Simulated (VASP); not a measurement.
# MgH2: structure and properties in VASP, part 3 of 6

Aim: relax MgH2, then compute properties on the relaxed cell. The start is a cell from a database of measured crystal structures.

VASP 6.6.1; AM05; plane waves and PAW (Mg, H).

So far, gap on the k-mesh (eV): step 2 (full relaxation (AM05)) 3.74.

## (5) Band structure (AM05)

Levels along the symmetry lines show where the bands peak and cross; KPOINTS_OPT computes them in the converged potential.

Input file INCAR:

```
SYSTEM = MgH2
PREC = Accurate
ENCUT = 400
EDIFF = 1E-06
NELM = 100
ISMEAR = 0
SIGMA = 0.05
LREAL = .FALSE.
ALGO = Normal
GGA = AM
NBANDS = 20
LORBIT = 11
LWAVE = .FALSE.
LCHARG = .FALSE.
KPAR = 4
```

Input file POSCAR:

```
MgH2
1.0
    4.4816113774      0.0000000000      0.0000000000
    0.0000000000      4.4816113774      0.0000000000
    0.0000000000      0.0000000000      3.0069633913
Mg H
2 4
Direct
    0.0000000000      0.0000000000      0.0000000000
    0.5000000000      0.5000000000      0.5000000000
    0.3044375503      0.3044375503      0.0000000000
    0.1955624497      0.8044375503      0.5000000000
    0.6955624497      0.6955624497      0.0000000000
    0.8044375503      0.1955624497      0.5000000000
```

Input file KPOINTS:

```
Automatic mesh
0
Gamma
5 5 7
0 0 0
```

Input file KPOINTS_OPT:

```
Line mode
16
Line-mode
Reciprocal
  0.00000000   0.00000000   0.00000000 GAMMA
  0.00000000   0.50000000   0.00000000 X

  0.00000000   0.50000000   0.00000000 X
  0.50000000   0.50000000   0.00000000 M

  0.50000000   0.50000000   0.00000000 M
  0.00000000   0.00000000   0.00000000 GAMMA

  0.00000000   0.00000000   0.00000000 GAMMA
  0.00000000   0.00000000   0.50000000 Z

  0.00000000   0.00000000   0.50000000 Z
  0.00000000   0.50000000   0.50000000 R

  0.00000000   0.50000000   0.50000000 R
  0.50000000   0.50000000   0.50000000 A

  0.50000000   0.50000000   0.50000000 A
  0.00000000   0.00000000   0.50000000 Z

  0.00000000   0.50000000   0.00000000 X
  0.00000000   0.50000000   0.50000000 R

  0.50000000   0.50000000   0.00000000 M
  0.50000000   0.50000000   0.50000000 A
```

The projector-augmented-wave data sets are Mg and H (PBE family, release 64).

The run is started by

```bash
mpirun -np 4 vasp_std
```

Output:

```text
[... set-up lines as in an earlier step ...]
 entering main loop
       N       E                     dE             d eps       ncg     rms          rms(c)
DAV:   1    -0.418259087352E+01   -0.41826E+01   -0.25113E+03   968   0.248E+02
DAV:   2    -0.178404771503E+02   -0.13658E+02   -0.13258E+02  1224   0.535E+01
DAV:   3    -0.183049501695E+02   -0.46447E+00   -0.46290E+00  1196   0.787E+00
DAV:   4    -0.183068803680E+02   -0.19302E-02   -0.19301E-02  1104   0.541E-01
DAV:   5    -0.183068994849E+02   -0.19117E-04   -0.19117E-04  1148   0.554E-02    0.601E+00
DAV:   6    -0.175109407920E+02    0.79596E+00   -0.38923E-01  1088   0.188E+00    0.313E+00
DAV:   7    -0.172365168134E+02    0.27442E+00   -0.57633E-01  1084   0.244E+00    0.478E-01
DAV:   8    -0.172442700404E+02   -0.77532E-02   -0.19292E-02  1124   0.494E-01    0.112E-01
DAV:   9    -0.172440349873E+02    0.23505E-03   -0.43771E-04  1120   0.665E-02    0.208E-02
DAV:  10    -0.172440790043E+02   -0.44017E-04   -0.10437E-04  1096   0.371E-02    0.139E-02
DAV:  11    -0.172440750172E+02    0.39871E-05   -0.62252E-06  1124   0.717E-03    0.184E-03
DAV:  12    -0.172440750394E+02   -0.22230E-07   -0.28676E-07   684   0.219E-03
   1 F= -.17244075E+02 E0= -.17244075E+02  d E =-.518062E-17
 Start KPOINTS_OPT (optional k-point list driver)
k-point batch [1-24\144]
       N       E                     dE             ncg
DAV:   1    -0.264557120020E+03   -0.22710E+04      984
DAV:   2    -0.587120689320E+03   -0.32256E+03     1228
DAV:   3    -0.597507426627E+03   -0.10387E+02     1204
DAV:   4    -0.597556857506E+03   -0.49431E-01     1108
DAV:   5    -0.597557399083E+03   -0.54158E-03     1220
DAV:   6    -0.597557406668E+03   -0.75846E-05     1192
DAV:   7    -0.597557406773E+03   -0.10551E-06      976
[...]
k-point batch [121-144\144]
       N       E                     dE             ncg
DAV:   1    -0.175661603843E+03   -0.57982E+04      992
DAV:   2    -0.508906425257E+03   -0.33324E+03     1140
DAV:   3    -0.519909091586E+03   -0.11003E+02     1252
DAV:   4    -0.519959208792E+03   -0.50117E-01     1080
DAV:   5    -0.519959768948E+03   -0.56016E-03     1100
DAV:   6    -0.519959777020E+03   -0.80723E-05     1116
DAV:   7    -0.519959777131E+03   -0.11114E-06      820
```

It took 9.8 s on 4 MPI ranks of Intel Xeon Platinum 8559C (Emerald Rapids), shared host; peak memory 0.62 GiB; 36 s of CPU time.

From OUTCAR (step 5):

```text
   k-points           NKPTS =     24   k-points in BZ     NKDIM =     24   number of bands    NBANDS=     20

   NELECT =       8.0000    total number of electrons

 E-fermi :  -0.1548

 k-point     1 :       0.0000    0.0000    0.0000
  band No.  band energies     occupation
      1      -7.0228      2.00000
      2      -1.8968      2.00000
      3      -1.8968      2.00000
      4      -0.8459      2.00000
      5       4.0741      0.00000
      6       4.5700      0.00000
      7       8.6881      0.00000
      8       8.6881      0.00000
      9      10.4343      0.00000
    ...

  Total       -0.0147630     -0.0147630     -0.0033917      0.0000000      0.0000000      0.0000000
  in kB       -0.3916413     -0.3916413     -0.0899776      0.0000000      0.0000000      0.0000000
  external PRESSURE =      -0.2910868 kB  Pullay stress =       0.0000000 kB

 POSITION                                       TOTAL-FORCE (eV/Angst)
 -----------------------------------------------------------------------------------
      0.00000      0.00000      0.00000         0.000000     -0.000000     -0.000000
      2.24081      2.24081      1.50348         0.000000     -0.000000     -0.000000
      1.36437      1.36437      0.00000         0.000850      0.000850      0.000000
      0.87643      3.60518      1.50348        -0.000850      0.000850      0.000000
      3.11724      3.11724      0.00000        -0.000850     -0.000850     -0.000000
      3.60518      0.87643      1.50348         0.000850     -0.000850     -0.000000
 -----------------------------------------------------------------------------------
    total drift:                               -0.000000     -0.000000      0.000000

  FREE ENERGIE OF THE ION-ELECTRON SYSTEM (eV)
  ---------------------------------------------------
  free  energy   TOTEN  =       -17.2440750394 eV

  energy  without entropy=      -17.2440750394  energy(sigma->0) =      -17.24407504

[... 11 parts as in an earlier step ...]

[... 5 further parts left out ...]
```

This step gave:

* bands: 20
* Fermi energy: -0.1548 eV
* pressure: -0.02911 GPa
* least gap on mesh and path: 3.514 eV
* least direct gap on mesh and path: 4.418 eV
* valence top at k: 0.1667, 0.1667, 0
* conduction bottom at k: 0.4, 0.4, 0.5
* least direct gap at k: 0.3667, 0.3667, 0.5

Electronic bands along the path, in eV, zero at the valence-band top; v1 is the highest filled band, c1 the lowest empty one:

```tsv
point	v4	v3	v2	v1	c1	c2	c3	c4
Γ	-6.64	-1.51	-1.51	-0.46	4.46	4.96	9.07	9.07
0.47 of the way	-6.27	-2.97	-1.26	-0.03	4.55	6.09	7.16	9.92
X	-4.99	-4.99	-0.53	-0.53	5.15	5.15	9.98	9.98
0.47 of the way	-4.66	-4.66	-1.50	-1.50	6.51	6.51	10.19	10.19
M	-3.87	-3.87	-2.87	-2.87	9.01	9.01	9.15	9.15
0.47 of the way	-5.69	-3.19	-2.37	-0.54	5.74	6.89	8.09	10.12
Γ	-6.64	-1.51	-1.51	-0.46	4.46	4.96	9.07	9.07
0.47 of the way	-5.82	-0.99	-0.99	-0.66	5.07	5.36	7.44	9.01
Z	-3.17	-3.17	-0.09	-0.09	6.25	6.25	6.59	6.59
0.47 of the way	-2.91	-2.91	-0.47	-0.47	5.23	5.23	7.21	7.21
R	-2.39	-2.39	-1.16	-1.16	5.03	5.03	6.67	6.67
0.53 of the way	-2.18	-2.18	-1.06	-1.06	3.99	3.99	5.05	5.05
A	-1.97	-1.97	-1.01	-1.01	3.70	3.70	3.91	3.91
0.53 of the way	-2.70	-2.63	-0.75	-0.55	4.08	4.87	6.10	6.69
Z	-3.17	-3.17	-0.09	-0.09	6.25	6.25	6.59	6.59
jump to X	-4.99	-4.99	-0.53	-0.53	5.15	5.15	9.98	9.98
0.47 of the way	-4.23	-4.23	-0.34	-0.34	5.62	5.62	7.31	7.31
R	-2.39	-2.39	-1.16	-1.16	5.03	5.03	6.67	6.67
jump to M	-3.87	-3.87	-2.87	-2.87	9.01	9.01	9.15	9.15
0.53 of the way	-3.01	-3.01	-2.06	-2.06	6.04	6.04	6.32	6.32
A	-1.97	-1.97	-1.01	-1.01	3.70	3.70	3.91	3.91
```

Of the projections kept (Mg, H), the largest for each band there; the rest of the weight can lie on other orbitals:

```tsv
point	v4	v3	v2	v1	c1	c2	c3	c4
Γ	H 0.61	H 0.80	H 0.80	H 0.73	Mg 0.69	Mg 0.64	Mg 0.70	Mg 0.70
X	H 0.64	H 0.64	H 0.84	H 0.84	Mg 0.86	Mg 0.86	H 0.61	H 0.61
M	H 0.63	H 0.63	H 0.77	H 0.77	H 0.51	H 0.51	H 0.90	H 0.90
Γ	H 0.61	H 0.80	H 0.80	H 0.73	Mg 0.69	Mg 0.64	Mg 0.70	Mg 0.70
Z	H 0.72	H 0.72	H 0.87	H 0.87	Mg 0.81	Mg 0.81	Mg 0.87	Mg 0.87
R	H 0.77	H 0.77	H 0.77	H 0.77	Mg 0.58	Mg 0.58	Mg 0.62	Mg 0.62
```

The path lowers the gap by 0.23 eV against the mesh alone, so a band edge lies off the mesh.

The path shows an indirect gap of 3.51 eV (valence top between M and Γ, conduction bottom between A and Z). The least direct gap is 4.42 eV.

## (6) Density of states (AM05)

Here the states are counted by energy and projected on the atoms. The mesh is finer than in the run before.

INCAR: that of step 5 with these lines changed.

```diff
@@ -5,3 +5,3 @@
 NELM = 100
-ISMEAR = 0
+ISMEAR = -5
 SIGMA = 0.05
@@ -15 +15,2 @@
 KPAR = 4
+NEDOS = 2001
```

POSCAR is that of step 5.

Input file KPOINTS:

```
Automatic mesh
0
Gamma
8 8 11
0 0 0
```

The run is started by

```bash
mpirun -np 4 vasp_std
```

Output:

```text
[... set-up lines as in an earlier step ...]
 entering main loop
       N       E                     dE             d eps       ncg     rms          rms(c)
DAV:   1    -0.321023427573E+01   -0.32102E+01   -0.23783E+03  3656   0.241E+02
DAV:   2    -0.177614772179E+02   -0.14551E+02   -0.14059E+02  4572   0.546E+01
DAV:   3    -0.183043111151E+02   -0.54283E+00   -0.54098E+00  4488   0.840E+00
DAV:   4    -0.183067052931E+02   -0.23942E-02   -0.23940E-02  4176   0.594E-01
DAV:   5    -0.183067293714E+02   -0.24078E-04   -0.24078E-04  4248   0.611E-02    0.601E+00
DAV:   6    -0.175108269615E+02    0.79590E+00   -0.38987E-01  4060   0.188E+00    0.313E+00
DAV:   7    -0.172364348243E+02    0.27439E+00   -0.58122E-01  4048   0.244E+00    0.478E-01
DAV:   8    -0.172442003676E+02   -0.77655E-02   -0.19413E-02  4152   0.496E-01    0.113E-01
DAV:   9    -0.172439589673E+02    0.24140E-03   -0.45442E-04  4188   0.673E-02    0.208E-02
DAV:  10    -0.172440031452E+02   -0.44178E-04   -0.10527E-04  4120   0.373E-02    0.140E-02
DAV:  11    -0.172439990336E+02    0.41117E-05   -0.65053E-06  4148   0.731E-03    0.182E-03
DAV:  12    -0.172439990549E+02   -0.21351E-07   -0.28531E-07  2512   0.219E-03
   1 F= -.17243999E+02 E0= -.17243999E+02  d E =0.000000E+00
```

Elapsed: 9 s, on 4 MPI ranks; peak memory 0.73 GiB.

OUTCAR, selected parts (step 6):

```text
   k-points           NKPTS =     90   k-points in BZ     NKDIM =     90   number of bands    NBANDS=     20

   NELECT =       8.0000    total number of electrons

 E-fermi :  -0.4146

 k-point     1 :       0.0000    0.0000    0.0000
  band No.  band energies     occupation
      1      -7.0228      2.00000
      2      -1.8968      2.00000
      3      -1.8968      2.00000
      4      -0.8460      2.00000
      5       4.0741      0.00000
      6       4.5700      0.00000
      7       8.6881      0.00000
      8       8.6881      0.00000
      9      10.4342      0.00000
    ...

  Total       -0.0159261     -0.0159261     -0.0033430      0.0000000      0.0000000      0.0000000
  in kB       -0.4224957     -0.4224957     -0.0886842      0.0000000      0.0000000      0.0000000
  external PRESSURE =      -0.3112252 kB  Pullay stress =       0.0000000 kB

 POSITION                                       TOTAL-FORCE (eV/Angst)
 -----------------------------------------------------------------------------------
      0.00000      0.00000      0.00000         0.000000      0.000000     -0.000000
      2.24081      2.24081      1.50348         0.000000      0.000000     -0.000000
      1.36437      1.36437      0.00000         0.000776      0.000776      0.000000
      0.87643      3.60518      1.50348        -0.000776      0.000776      0.000000
      3.11724      3.11724      0.00000        -0.000776     -0.000776     -0.000000
      3.60518      0.87643      1.50348         0.000776     -0.000776     -0.000000
 -----------------------------------------------------------------------------------
    total drift:                               -0.000000     -0.000000      0.000000

  FREE ENERGIE OF THE ION-ELECTRON SYSTEM (eV)
  ---------------------------------------------------
  free  energy   TOTEN  =       -17.2439990549 eV

  energy  without entropy=      -17.2439990549  energy(sigma->0) =      -17.24399905

[... 8 parts as in an earlier step ...]

[... 8 further parts left out ...]
```

Numbers from this step:

| Item | Value |
| --- | --- |
| irreducible k points | 90 |
| Fermi energy | -0.4146 eV |
| pressure | -0.03112 GPa |
| valence top at k | 0.125, 0.125, 0 |
| conduction bottom at k | 0.375, 0.375, 0.4545 |
| least direct gap at k | 0.375, 0.375, 0.4545 |
| gap on the k-mesh | 3.622 eV |
| least direct gap on the k-mesh | 4.553 eV |

The density of states has structure finer than the step of the table below, so its rows give means over 1 eV, whole bins alone (the curve runs from -8.18 to 10.0 eV). Peaks (eV: height): total -2.3: 2.10, -1.0: 3.72, 5.3: 2.73, 6.7: 2.33; H s -2.3: 0.568, -1.0: 1.20, -0.4: 1.05, 6.7: 0.153; Mg s -3.7: 0.0873, -1.0: 0.0712, 5.3: 0.306, 6.7: 0.146; Mg p -2.3: 0.132, 5.5: 0.150, 6.7: 0.162, 9.1: 0.167; H p 5.3: 0.0622, 6.7: 0.0532, 7.5: 0.0438, 9.1: 0.0444.

States under -8.2 eV and over 10.0 eV are left out. Density of states against energy, zero at the valence-band top; means over each step; values in states/eV/cell:

```tsv
energy (eV)	total	H s	Mg s	Mg p	H p
-7	0.00439	8.1e-4	5.1e-4	3.0e-7	0
-6	0.350	0.0667	0.0370	0.00307	0
-5	0.650	0.132	0.0599	0.0125	7.3e-4
-4	0.990	0.220	0.0790	0.0277	0.00148
-3	1.11	0.275	0.0604	0.0490	0.00163
-2	1.46	0.403	0.0262	0.0877	0.00215
-1	2.35	0.763	0.0323	0.0925	0.00212
0	1.08	0.390	0.0105	0.0359	6.0e-4
1	0	0	0	0	0
2	0	0	0	0	0
3	0	0	0	0	0
4	0.391	0.00676	0.0456	0.0183	0.00844
5	1.93	0.0602	0.191	0.0955	0.0433
6	1.81	0.0918	0.102	0.104	0.0408
7	1.72	0.127	0.112	0.114	0.0399
8	1.52	0.116	0.0889	0.107	0.0369
9	1.65	0.105	0.0726	0.153	0.0417
```

The gap on this mesh is 3.62 eV, over the 3.51 eV of the band run, since this mesh misses a band edge. In the top eV of the valence band the largest shares in the PAW spheres are H s 34 %. The rest lies in smaller channels or between the spheres.

[end of part 3 of 6]

[Lines on the potential files, build, host, timing and source positions are cut from VASP's logs without a mark.]

[Logs are printed without paths, hosts, clocks, repeated set-up lines and the standing remarks that a program may print on its own settings, such as how far it seeks lower states.]

[Hosts, paths, dates, database ids (printed as entryN), source tags and the programs' standing remarks are cut or masked in the printed files.]

[A measured line is paired with the nearest computed mode of its activity, which favours agreement.]

[In band tables of VASP the shares of atoms and orbitals are scaled to a sum of 1 inside the atoms' spheres.]
